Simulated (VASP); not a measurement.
# MnS (P6_3mc) in VASP: single point with PBE+U

Aim: the single point of MnS with PBE+U.

Everything below comes from runs of VASP 6.6.1. Logs are shortened: lines on timing, memory, paths and dates and some standing lists are left out, and cuts for length are marked.

## 1. The cell of the first run

Symmetry: P6_3mc, No. 186, hexagonal system. Conventional cell: a = 3.976 Å, b = 3.976 Å, c = 6.432 Å, α = 90.00°, β = 90.00°, γ = 120.00°. Mn (site symmetry 3m) has 4 S at 2.41 to 2.48 Å within 3.2 Å. S (site symmetry 3m) has 4 Mn at 2.41 to 2.48 Å within 3.2 Å.

## 2. Single point, PBE+U, collinear spin, antiferromagnetic start

The input, INCAR:

```
SYSTEM = MnS
ALGO = Normal
EDIFF = 1E-6
ENCUT = 520
GGA = PE
ISIF = 2
ISMEAR = -1
ISPIN = 2
KPAR = 4
LASPH = .TRUE.
LCHARG = .FALSE.
LDAU = .TRUE.
LDAUJ = 0 0
LDAUL = 2 -1
LDAUPRINT = 1
LDAUTYPE = 2
LDAUU = 4.26 0
LMAXMIX = 4
LORBIT = 11
LREAL = .FALSE.
LWAVE = .FALSE.
MAGMOM = 4.72 -4.72 -4.72 4.72 0 0 0 0
NBANDS = 52
NELM = 150
PREC = Accurate
SIGMA = 0.05
```

The input, KPOINTS:

```
k-points
0
G
  7 4 4
  0 0 0
```

The input, POSCAR:

```
MnS
1.0
   -3.9760000000      0.0000000000      0.0000000000
    0.0000000000      0.0000000000     -6.4320000000
    0.0000000000     -6.8866340100      0.0000000000
Mn S
4 4
Direct
    0.5000000010      0.0000000000      0.1666666660
    0.0000000000      0.0000000000      0.6666666660
    0.0000000000      0.5000000000      0.3333333340
    0.4999999990      0.5000000000      0.8333333340
    0.5000000010      0.6150000000      0.1666666660
    0.0000000000      0.6150000000      0.6666666660
    0.0000000000      0.1150000000      0.3333333340
    0.4999999990      0.1150000000      0.8333333340
```

Potentials or basis: VASP PAW PBE potentials, release 64 (Mn_pv, S).

Run with:

```console
$ cat potpaw_PBE.64/Mn_pv/POTCAR potpaw_PBE.64/S/POTCAR > POTCAR
$ mpirun -np 4 vasp_std > vasp.out
```

OUTCAR:

```text
SYSTEM = MnS
   EDIFF = 1E-6
   ENCUT = 520
   GGA = PE
   ISIF = 2
   ISMEAR = -1
   ISPIN = 2
   LASPH = .TRUE.
   LORBIT = 11
   LREAL = .FALSE.
   NELM = 150
   PREC = Accurate

 ion  position               nearest neighbor table
   1  0.500  0.000  0.167-   8 2.41   7 2.41   7 2.41   5 2.48
   2  0.000  0.000  0.667-   7 2.41   8 2.41   8 2.41   6 2.48
   3  0.000  0.500  0.333-   6 2.41   5 2.41   5 2.41   7 2.48
   4  0.500  0.500  0.833-   5 2.41   6 2.41   6 2.41   8 2.48
   5  0.500  0.615  0.167-   4 2.41   3 2.41   3 2.41   1 2.48
   6  0.000  0.615  0.667-   3 2.41   4 2.41   4 2.41   2 2.48
   7  0.000  0.115  0.333-   2 2.41   1 2.41   1 2.41   3 2.48
   8  0.500  0.115  0.833-   1 2.41   2 2.41   2 2.41   4 2.48

  LATTYP: Found a simple orthorhombic cell.
 ALAT       =     3.9760000000
 B/A-ratio  =     1.6177062374
 C/A-ratio  =     1.7320508073

  Lattice vectors:

 A1 = (  -3.9760000000,   0.0000000000,   0.0000000000)
 A2 = (   0.0000000000,   0.0000000000,  -6.4320000000)
 A3 = (   0.0000000000,  -6.8866340100,   0.0000000000)

Analysis of symmetry for initial positions (statically):
=====================================================================
 Subroutine PRICEL returns following result:

  LATTYP: Found a hexagonal cell.
 ALAT       =     3.9760000016
 C/A-ratio  =     1.6177062368
[... 12 lines left out ...]
 Subroutine GETGRP returns: Found  4 space group operations
 (whereof  2 operations were pure point group operations)
 out of a pool of  8 trial point group operations.

The static configuration has the point symmetry C_1h.
 The point group associated with its full space group is C_2v.

Analysis of symmetry for dynamics (positions and initial velocities):
=====================================================================
 Subroutine PRICEL returns following result:

  LATTYP: Found a hexagonal cell.
 ALAT       =     3.9760000016
 C/A-ratio  =     1.6177062368
[... 12 lines left out ...]
 Subroutine GETGRP returns: Found  4 space group operations
 (whereof  2 operations were pure point group operations)
 out of a pool of  8 trial point group operations.

The dynamic configuration has the point symmetry C_1h.
 The point group associated with its full space group is C_2v.

Analysis of structural, dynamic, and magnetic symmetry:
=====================================================================
 Subroutine PRICEL returns following result:

  LATTYP: Found a hexagonal cell.
 ALAT       =     3.9760000016
 C/A-ratio  =     1.6177062368
[... 12 lines left out ...]
 Subroutine GETGRP returns: Found  4 space group operations
 (whereof  2 operations were pure point group operations)
 out of a pool of  8 trial point group operations.

The overall configuration has the point symmetry C_1h.
 The point group associated with its full space group is C_2v.

 Subroutine INISYM returns: Found  4 space group operations
 (whereof  2 operations are pure point group operations),
 and found     2 'primitive' translations

----------------------------------------------------------------------------------------

                                     Primitive cell

  volume of cell :      88.0581

  direct lattice vectors                    reciprocal lattice vectors
    -1.988000004 -3.443317005  0.000000000    -0.251509054 -0.145208820  0.000000000
    -1.988000004  3.443317005  0.000000000    -0.251509054  0.145208820  0.000000000
     0.000000000  0.000000000 -6.432000000     0.000000000  0.000000000 -0.155472637

  length of vectors
[... 95 lines left out ...]
   TEBEG  =    0.0;   TEEND  =   0.0 temperature during run
   PSTRESS=    0.0 pullay stress
   NELECT =      76.0000    total number of electrons
   NUPDOWN=      -1.0000    fix difference up-down
   EMIN   =  10.00;   EMAX   =-10.00  energy-range for DOS
   EFERMI =   0.00;   METHOD = LEGACY
   ISMEAR =    -1;   SIGMA  =   0.05  broadening in eV -4-tet -1-fermi 0-gaus
   EFERMI_NEDOS =   21; number of points for ismear=-14 and -15
   IALGO  =     38    algorithm
   IMIX   =      4    mixing-type and parameters
     AMIX     =   0.40;   BMIX     =  1.00
     AMIX_MAG =   1.60;   BMIX_MAG =  1.00
  volume/ion in A,a.u.               =      22.01       148.56
  Fermi-wavevector in a.u.,A,eV,Ry     =   1.237123  2.337824 20.823355  1.530473
  Thomas-Fermi vector in A             =   2.371703
   LORBIT       =     11    0 simple, 1 ext, 2 COOP (PROOUT), +10 PAW based schemes
 LDA+U is selected, type is set to LDAUTYPE =  2
   angular momentum for each species LDAUL =     2   -1
   U (eV)           for each species LDAUU =   4.3  0.0
   J (eV)           for each species LDAUJ =   0.0  0.0
   GGA     = PE    functional components
   LHFCALC =     F    Hartree Fock is set to
   AEXX    =    0.0000 exact exchange contribution
   IVDW    =     0    specifies the selected vdW correction
   LEPSILON=     F    determine dielectric tensor
   LRPA    =     F    only Hartree local field effects (RPA)
 spin polarized calculation
  energy-cutoff  :      520.00
  volume of cell :      176.12
 maximum number of plane-waves:      4780
 NGX is ok and might be reduce to    30
   NGX = 15   NGY = 23   NGZ = 25

 number of electron      76.0000058 magnetization      -0.0000000

atom =   1  type =  1  l = 2

 onsite density matrix

spin component  1
[... 116 lines left out ...]
  o =  0.0193  v =  0.0000  0.0000  0.0000  0.0000  0.0000  0.0000  0.8534  0.0239 -0.0000  0.5208      0.0000  0.0000  0.0000  0.0000  0.0000  0.0000  0.0000  0.0000  0.0000  0.0000
  o =  0.0216  v =  0.0000  0.0000  0.0000  0.0000  0.0000 -0.5144  0.0000 -0.0000 -0.8576 -0.0000      0.0000  0.0000  0.0000  0.0000  0.0000  0.0000  0.0000  0.0000  0.0000  0.0000
  o =  0.0630  v =  0.0000  0.0000  0.0000  0.0000  0.0000  0.0000  0.0590 -0.9970  0.0000 -0.0509      0.0000  0.0000  0.0000  0.0000  0.0000  0.0000  0.0000  0.0000  0.0000  0.0000
  o =  0.0647  v =  0.0000  0.0000  0.0000  0.0000  0.0000 -0.8576  0.0000  0.0000  0.5144  0.0000      0.0000  0.0000  0.0000  0.0000  0.0000  0.0000  0.0000  0.0000  0.0000  0.0000
  o =  0.0682  v =  0.0000  0.0000  0.0000  0.0000  0.0000  0.0000  0.5180  0.0742  0.0000 -0.8522      0.0000  0.0000  0.0000  0.0000  0.0000  0.0000  0.0000  0.0000  0.0000  0.0000
  o =  0.9323  v = -0.5476  0.0000  0.0000 -0.8368  0.0000  0.0000  0.0000  0.0000  0.0000  0.0000      0.0000  0.0000  0.0000  0.0000  0.0000  0.0000  0.0000  0.0000  0.0000  0.0000
  o =  0.9331  v =  0.0000 -0.8438  0.0877 -0.0000 -0.5294  0.0000  0.0000  0.0000  0.0000  0.0000      0.0000  0.0000  0.0000  0.0000  0.0000  0.0000  0.0000  0.0000  0.0000  0.0000
  o =  0.9341  v =  0.0000 -0.5350 -0.0603  0.0000  0.8427  0.0000  0.0000  0.0000  0.0000  0.0000      0.0000  0.0000  0.0000  0.0000  0.0000  0.0000  0.0000  0.0000  0.0000  0.0000
  o =  0.9365  v = -0.8368 -0.0000 -0.0000  0.5476 -0.0000  0.0000  0.0000  0.0000  0.0000  0.0000      0.0000  0.0000  0.0000  0.0000  0.0000  0.0000  0.0000  0.0000  0.0000  0.0000
  o =  0.9383  v =  0.0000  0.0419  0.9943  0.0000  0.0978  0.0000  0.0000  0.0000  0.0000  0.0000      0.0000  0.0000  0.0000  0.0000  0.0000  0.0000  0.0000  0.0000  0.0000  0.0000

 number of electron      76.0000058 magnetization       0.0000000

 Free energy of the ion-electron system (eV)
  ---------------------------------------------------
  ext. energy  EPLUGINS =         0.00000000
  ---------------------------------------------------
  free energy    TOTEN  =       -51.83655622 eV

  energy without entropy =      -51.83655622  energy(sigma->0) =      -51.83655622

 E-fermi :   4.2567     XC(G=0):  -9.2724

 val. band max:        3.1726669322   @ k =   0.0000   0.0000   0.5000
 cond. band min:       6.0222438405   @ k =   0.0000   0.0000   0.0000
 fundamental gap:      2.8495769083
 Fermi energy:         4.2566979017

 spin component 1

 k-point     1 :       0.0000    0.0000    0.0000
  band No.  band energies     occupation
      1     -46.3359      1.00000
      2     -46.3350      1.00000
      3     -46.3228      1.00000
      4     -46.3225      1.00000
      5     -46.3191      1.00000
      6     -46.3190      1.00000
[... 2537 lines left out ...]
     49       8.9226      0.00000
     50       8.9226      0.00000

 [... further k-points ...]

 [bands above 50 left out]

------------------------ aborting loop because EDIFF is reached ----------------------------------------

  FORCE on cell =-STRESS in cart. coord.  units (eV):
  Direction    XX          YY          ZZ          XY          YZ          ZX
  --------------------------------------------------------------------------------------
  -------------------------------------------------------------------------------------
  Total        5.0085662      4.3805191      2.2627239      0.0000000      0.0000000      0.0000000
  in kB       45.5642881     39.8507723     20.5846140      0.0000000      0.0000000      0.0000000
  external PRESSURE =      35.3332248 kB  Pullay stress =       0.0000000 kB

 VOLUME and BASIS-vectors are now :
 -----------------------------------------------------------------------------
  energy-cutoff  :      520.00
  volume of cell :      176.12
      direct lattice vectors                 reciprocal lattice vectors
    -3.976000000  0.000000000  0.000000000    -0.251509054  0.000000000  0.000000000
     0.000000000  0.000000000 -6.432000000     0.000000000  0.000000000 -0.155472637
     0.000000000 -6.886634010  0.000000000     0.000000000 -0.145208820  0.000000000

 POSITION                                       TOTAL-FORCE (eV/Angst)
 -----------------------------------------------------------------------------------
     -1.98800     -1.14777      0.00000         0.000000      0.006362      0.241343
      0.00000     -4.59109      0.00000         0.000000      0.006362      0.241343
      0.00000     -2.29554     -3.21600        -0.000000     -0.006362      0.241343
     -1.98800     -5.73886     -3.21600         0.000000     -0.006362      0.241343
     -1.98800     -1.14777     -3.95568        -0.000000      0.030136     -0.241343
      0.00000     -4.59109     -3.95568        -0.000000      0.030136     -0.241343
      0.00000     -2.29554     -0.73968        -0.000000     -0.030136     -0.241343
     -1.98800     -5.73886     -0.73968         0.000000     -0.030136     -0.241343
 -----------------------------------------------------------------------------------
    total drift:                               -0.000000      0.000006      0.000990

  FREE ENERGIE OF THE ION-ELECTRON SYSTEM (eV)
  ---------------------------------------------------
  free  energy   TOTEN  =       -51.8365562158 eV

  energy  without entropy=      -51.8365562158  energy(sigma->0) =      -51.83655622

 total charge

# of ion       s       p       d       tot
------------------------------------------
    1        0.261   6.211   4.893  11.365
    2        0.261   6.211   4.893  11.365
    3        0.261   6.211   4.893  11.365
    4        0.261   6.211   4.893  11.365
    5        1.311   2.486   0.000   3.797
    6        1.311   2.486   0.000   3.797
    7        1.311   2.486   0.000   3.797
    8        1.311   2.486   0.000   3.797
--------------------------------------------------
tot          6.291  34.785  19.571  60.647

 magnetization (x)

# of ion       s       p       d       tot
------------------------------------------
    1        0.033   0.044   4.428   4.506
    2       -0.033  -0.044  -4.428  -4.506
    3       -0.033  -0.044  -4.428  -4.506
    4        0.033   0.044   4.428   4.506
    5        0.000   0.001   0.000   0.002
    6       -0.000  -0.001   0.000  -0.002
    7       -0.000  -0.001   0.000  -0.002
    8        0.000   0.001   0.000   0.002
--------------------------------------------------
tot          0.000   0.000   0.000   0.000
```

Run time: 4.9 min. Hardware: 4 MPI ranks of Intel Xeon Platinum 8375C at 2.90GHz (Ice Lake), shared host; peak memory 0.62 GiB.

Results:

```
Free energy                                           : -51.8366 eV
Pressure                                              : 3.5 GPa
Largest force                                         : 0.243 eV/Å
Band gap on the k mesh                                : 2.85 eV
Net moment                                            : 0.00 μB per cell
Site moments                                          : Mn +4.51, -4.51 (each value once); S +0.00, -0.00 (each value once) μB
Valence electrons inside the program's atomic spheres : Mn 11.37; S 3.80
```

Forces on the atoms (eV/Å):
```
Mn   0.000  0.006  0.241
Mn   0.000  0.006  0.241
Mn   0.000 -0.006  0.241
Mn   0.000 -0.006  0.241
S    0.000  0.030 -0.241
S    0.000  0.030 -0.241
S    0.000 -0.030 -0.241
S    0.000 -0.030 -0.241
```

Stress tensor (GPa, compression positive):
```
4.56 0.00 0.00
0.00 3.99 0.00
0.00 0.00 2.06
```

Eigenvalues of the final occupation matrices:
```tsv
site	spin	trace	eigenvalues
site 1 d	1	4.67	0.93 0.93 0.93 0.94 0.94
site 1 d	2	0.24	0.02 0.02 0.06 0.06 0.07
site 2 d	1	0.24	0.02 0.02 0.06 0.06 0.07
site 2 d	2	4.67	0.93 0.93 0.93 0.94 0.94
site 3 d	1	0.24	0.02 0.02 0.06 0.06 0.07
site 3 d	2	4.67	0.93 0.93 0.93 0.94 0.94
site 4 d	1	4.67	0.93 0.93 0.93 0.94 0.94
site 4 d	2	0.24	0.02 0.02 0.06 0.06 0.07
```

Caveat: the cell stands under pressure; the antiferromagnetic order is the one typed at the start, and another may lie lower.
